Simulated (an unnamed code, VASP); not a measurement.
**Cr in VASP and in the unnamed code**

```
CELL_PARAMETERS angstrom
-1.39485 1.39485 1.39485
1.39485 -1.39485 1.39485
1.39485 1.39485 -1.39485
ATOMIC_POSITIONS crystal
Cr 0.00000 0.00000 0.00000
```

Alike in both runs: task single point; functional PBE; k mesh 20 × 20 × 20; occupations gaussian, width 0.1 eV; no spin polarisation.

|  | VASP | unnamed code |
| --- | --- | --- |
| version | VASP 6.6.1 | unnamed code |
| potentials or method | VASP PAW PBE potentials, release 64 (Cr_pv) | scalar-relativistic, plane waves, PAW |
| plane-wave cutoff (eV) | 520 | 420 |
| valence electrons in the cell | 12 | 14 |

|  | VASP | unnamed code | unnamed code less VASP |
| --- | --- | --- | --- |
| gap on the k mesh at the Fermi level (eV) | none | none | - |
| pressure (GPa) | 17.7 | 18.2 | +0.55 |

A gap of «none» marks a metal or a gap that the smearing closes. The two sets of potentials don't hold the same shells in valence.

Caveats: so large a pressure means that the cell lies far from this level's equilibrium, or that cutoff or potentials fall short (VASP); the run has no spin polarisation. Spin polarisation is off, so any magnetic state and its effect on volume and gap are missing.

Cost of the runs:

- unnamed code: 2.5 s of wall time on 1 thread (processor not recorded), started by `dft run input.yaml --threads 1 --pin off --max-ram 2560MiB --backend cpu --events-out ev --progress --plain --runs-dir out`.

Each run was timed once on a host shared with other jobs, which can slow it. A run may also have computed things that aren't shown. The unnamed code was a development build. These times show the scale of the cost.
